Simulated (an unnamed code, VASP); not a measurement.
# TaC in two plane-wave programs, part 2 of 2

Wanted: the spread between two codes on one cell, functional and k mesh. The cell is taken from a series of runs on this material, whose earlier steps may have relaxed, scaled, displaced or heated it; both programs get it as it stands.

VASP 6.6.1 and the unnamed code.

So far: The structure; VASP: zone-centre phonons, LDA.

## (3) the unnamed code: zone-centre phonons, LDA

Level of this step: the unnamed code beside VASP: Kohn-Sham DFT, plane waves, LDA (unnamed code).

The unnamed code runs on its PAW soft_1 files.

The same cell, functional (in two slightly different forms), mesh and smearing now go to the unnamed code, which takes its cutoff from its data sets.

input.yaml reads:

```yaml
crystal:
  lattice:
    - [0.0457705596, 2.2273203533, 2.2012990297]
    - [2.2273203533, 0.0457705596, 2.2012990297]
    - [2.2730909129, 2.2730909129, 0.0]
  atoms:
    - { symbol: C, position: [0.5, 0.5, 0.5] }
    - { symbol: Ta, position: [0.0, 0.0, 0.0] }
kpoints:
  mp_grid: { grid: [16, 16, 16] }
hamiltonian:
  xc: lda
  pseudopotentials: { kind: paw, paw: { folder: soft_1 }, xc_functional: pbe }
scf:
  occupations: { method: methfessel_paxton, width: 0.2 }
output:
  eigenvalues: true
phonons:
  method: dfpt
```

Run with:

```sh
$ dft run input.yaml --threads 4 --pin off --max-ram 10240MiB --backend cpu --events-out ev --progress --plain --runs-dir out
```

Numbers of over 12 decimals in the logs are rounded to 6 here.

The program printed:

```text
zone centre: on kpoints.mp_grid the ground state, and the responses unless they are solved on pairs of k-points, stand on 1098 of the mesh's 4096 k-points, reduced under 4 symmetry operations, with k and −k counted as one. Each operation leaves every solved displacement unchanged or reverses it
Engine: dft, aarch64-unknown-linux-gnu
Pseudopotentials: kind: paw
Pseudopotential: C, paw, valence charge 4, recommended cutoff 420 eV (normal), soft_1/C.paw
Pseudopotential: Ta, paw, valence charge 13, recommended cutoff 420 eV (normal), soft_1/Ta.paw
Functional definition: SPW92
  exchange = slater_x
  correlation = pw_c
Crystal: 2 atoms, lattice volume = 21.832 Å³
Basis set: ecut = 420 eV, 419 PW (Γ), exchange–correlation on 48×48×48 points (8 copies of the dense FFT grid, shifted against one another)
Bands: 13, of which v1, the nominal top of the filled ones, is band 9 counted from 1 (8 counted from 0)
Symmetry: 8 space group operations
k-points: 1098 of 4096 (irreducible under 4 space group operations)
Non-local potential: C, projectors of the file, l = 0: 2, l = 1: 2, l = 2: 1
Non-local potential: Ta, projectors of the file, l = 0: 3, l = 1: 2, l = 2: 2, l = 3: 1
PAW form: soft (Blöchl's): semilocal exchange-correlation on the pseudo side does not see the compensation charge
PAW frozen core: C, regenerated for the run's functional, and the local potential with it (the file was generated under x = pbe(κ = 0.804, μ = 0.219515), c = pbe(β = 0.066725))
PAW frozen core: Ta, regenerated for the run's functional, and the local potential with it (the file was generated under x = pbe(κ = 0.804, μ = 0.219515), c = pbe(β = 0.066725))
PAW one-centre angular grid: C, 110 points (default); XC on 64 Gauss nodes
PAW one-centre angular grid: Ta, 590 points (default); XC on 64 Gauss nodes
Initial density: superposition of atomic densities (chi_scale 0.1, normalization cell, long waves kept (reshape's long-wave potential 0.00 eV rms))
Initial wavefunctions: pseudopotential atomic-orbital guess
Functional: x = slater, c = lda
SCF iter   1: F=—  HF=-9928.599230 eV  |F-HF|=—  |Δ(HF+E_count)|=         —  Δρ=1.07e-1  dr2=3.49e0  ethr=3.10e-3  ⟨swp⟩=5.0  Hψ=155000  notcnv=0  defer=1
automatic band count: the SCF goes on with 17 bands, as 13 were too few: they end inside the smearing window of the response
preconditioner: auto → none  [metal: Δε(μ)=0.002 eV  Ē_g=15.301 eV  σ=0.200 eV  W_gap=0.01  n_scr=8 (ndim 8)  ℏωp=23.8 eV  f_vac=0.000  D(μ)=0.60/eV (n_scr^D=0)  sad-step TF]
SCF iter   2: F=—  HF=-9928.208604 eV  |F-HF|=—  |Δ(HF+E_count)|=   3.91e-1  S|Δr|=    0.00e0  Δρ=7.95e-2  dr2=1.95e0  ethr=3.10e-3  ⟨swp⟩=1.7  Hψ=28499  notcnv=0  defer=799
SCF iter   3: F=—  HF=-9927.725951 eV  |F-HF|=—  |Δ(HF+E_count)|=   4.83e-1  S|Δr|=    0.00e0  Δρ=1.80e-2  dr2=9.54e-2  ethr=3.10e-3  ⟨swp⟩=2.1  Hψ=26038  notcnv=0  defer=799
SCF iter   4: F=—  HF=-9927.701426 eV  |F-HF|=—  |Δ(HF+E_count)|=   2.45e-2  S|Δr|=    0.00e0  Δρ=8.40e-4  dr2=7.13e-5  ethr=5.61e-4  ⟨swp⟩=1.1  Hψ=26946  notcnv=0  defer=2822
SCF iter   5: F=—  HF=-9927.701480 eV  |F-HF|=—  |Δ(HF+E_count)|=   5.40e-5  S|Δr|=    0.00e0  Δρ=1.01e-4  dr2=8.79e-7  ethr=4.20e-7  ⟨swp⟩=2.2  Hψ=21587  notcnv=0  defer=2860
SCF iter   6: F=—  HF=-9927.701480 eV  |F-HF|=—  |Δ(HF+E_count)|=   3.32e-7  S|Δr|=    0.00e0  Δρ=1.51e-5  dr2=3.73e-8  ethr=5.17e-9  ⟨swp⟩=2.5  Hψ=24124  notcnv=0  defer=2977
SCF iter   7: F=—  HF=-9927.701480 eV  |F-HF|=—  |Δ(HF+E_count)|=   6.09e-9  S|Δr|=    0.00e0  Δρ=2.41e-6  dr2=8.22e-10  ethr=2.20e-10  ⟨swp⟩=2.0  Hψ=20058  notcnv=0  defer=2977
SCF iter   8: F=-9927.701480 eV  HF=-9927.701480 eV  |F-HF|=1.82e-12  |Δ(HF+E_count)|=  5.09e-11  S|Δr|=    0.00e0  Δρ=2.95e-7  dr2=8.61e-12  ethr=1.00e-12  ⟨swp⟩=9.6  Hψ=99082  notcnv=0
SCF 1 converged in 8 iterations: F = -9927.701480 eV  dr2 = 8.61e-12
  greatest PAW one-centre occupation: 0.999 electrons in one spin orbital (limit 2), on the Ta atom at site 1 (counted from 0), in its partial waves of l = 0
DFPT response loops at Γ: preconditioner auto → Kerker (q_TF=auto, 2.617 Å⁻¹) (partly filled bands, converged f_vac=0.000); β = 1.00, the filter's whole step (`scf.mixing.beta` (0.50) is not read by the response loops under this deck's `scf.mixing.preconditioner`; to damp them name `kerker` or `kerker_dos`, under which they read `scf.mixing.beta`, and type it under 1.00, their step now; both keys bind the ground state too); Broyden in place of MSR1
SCF converged after 8 iterations
Stability not checked: this state was not tested for a lower state beside it, because cold or Methfessel-Paxton smearing, or corrected tetrahedra, fill the levels in a way that the test cannot read (fill_not_monotonic; see scf.lower_state_search)
Free energy (F): -9927.701480 eV
Harris-Foulkes:  -9927.701480 eV  (|F-HF|=1.82e-12)
Internal energy: -9927.703153 eV  (E = F + TS)
E sigma→0 (E₀):  -9927.701898 eV
Entropy (-TS):   0.001672 eV (0.836 meV/atom)
Fermi energy:    19.797401 eV
Step filling:    the computed levels leave a gap of 0.0224 eV = 0.1 smearing widths at the electron count; against every level under it full and every level over it empty, smearing changes F+E_penalty+E_count by +0.793 meV and its σ→0 estimate by +0.375 meV
--- Per-component energies (eV) ---
  E_band       = -66.575710
  E_kinetic    = 481.490409
  E_local      = -544.906757  (includes V_loc(G=0)·N_el)
  E_nonlocal   = 18.675214
  E_hartree    = 194.069640
  E_xc         = -366.806094
  E_vxc        = -293.892989  (∫ρ·V_xc dr)
  E_paw        = -8150.203052  (= ΣΔE_a)
  E_vpaw       = -116.081005  (= ΣTr[D̂ρ^β])
  E_aug_tail   = 0.000124  (compensation charges beyond the density's cutoff)
  E_ewald      = -1560.344466
  E_core_change = 0.321830  (= ΣΔE_core)
  E_smearing   = 0.001672  (= −TS)
  E_closure    = 0.000000  (closes the sum)
  Σ components = -9927.701480   (vs F -9927.701480, Δ=0.00e0)
--- Band table (eV; the first three rows and the last of 1098) ---
  k-point 0: bands = [... 5 lower, 18.0984, 18.4884, 18.7146, 19.1899, 19.3966, 19.5031, 20.4216, 20.5729, ... 4 higher]
  k-point 1: bands = [... 5 lower, 17.6394, 18.1058, 18.4095, 19.0083, 19.1637, 19.6323, 21.2832, 21.3735, ... 4 higher]
  k-point 2: bands = [... 5 lower, 16.6637, 17.2781, 17.5273, 19.1050, 19.3658, 20.1027, 22.6036, 22.7098, ... 4 higher]
  k-point 1097: bands = [... 5 lower, 15.1852, 15.3949, 17.8293, 18.3020, 22.4973, 23.9552, 23.9788, 26.8912, ... 4 higher]
--- Phonons (Γ-DFPT): 4 representative perturbations + reference, on 1098 of 4096 k-points (Σ response iterations 12) ---
  k mesh reduced under 4 symmetry operations, with k and −k counted as one. Each operation leaves every solved displacement unchanged or reverses it
  ASR residual: 9.632e-5 → 0.000e0 eV/Å²; symmetrization residual: 7.927e-7 eV/Å²
  ASR residual per site (eV/Å²): 4.82e-5 9.63e-5
  Γ frequencies (cm⁻¹): 0.00 0.00 0.00 532.93 546.75 585.73
  non-analytic LO–TO correction: not included (Born effective charges unavailable; polar crystals: no LO–TO splitting at Γ)
```

Run time: 36 s. Hardware: 4 threads of Arm Neoverse V1, shared host; peak memory 1.3 GiB.

## (4) Comparison

Known differences besides the potentials themselves: the two LDA forms differ slightly; the data sets hold 17 valence electrons in the unnamed code (on its PAW soft_1 files) and 15 in VASP; the cutoff is 420 eV in the unnamed code and 600 eV in VASP; VASP's log shows a relativistic correction to its local exchange, the unnamed code's none. Total energies have different zeros and are not compared.

Both answers:

```
             quantity  unnamed  VASP  difference
optical mode 1 (cm⁻¹)   532.9  535.1     -0.41 %
optical mode 2 (cm⁻¹)   546.8  548.7     -0.35 %
optical mode 3 (cm⁻¹)   585.7  587.7     -0.34 %
```

Modes are paired by rising frequency, not by their patterns, so a pair may set unlike modes beside each other; they are those without the splitting of longitudinal modes.

## (5) Results

```
r.m.s. difference of the optical zone-centre modes, each program's sorted by frequency (zone-centre phonons, LDA) : 2.0 cm⁻¹
```

In words: The r.m.s. difference of the optical zone-centre modes, each program's sorted by frequency is 2.0 cm⁻¹ (zone-centre phonons, LDA). The data sets hold unlike numbers of valence electrons (17 in the unnamed code and 15 in VASP), so part of the differences may come from the potentials. Such differences can come from data sets, numerical settings and the points named under the comparisons, not from the functional's error against experiment.

[Lines on the potential files, build, host, timing and source positions are cut from VASP's logs without a mark.]

[Logs are printed without paths, hosts, clocks, repeated set-up lines and the standing remarks that a program may print on its own settings, such as how far it seeks lower states.]

[Hosts, paths, dates, database ids (printed as entryN), source tags and the programs' standing remarks are cut or masked in the printed files.]

[VASP runs that did not converge can be left out without a line of their own.]
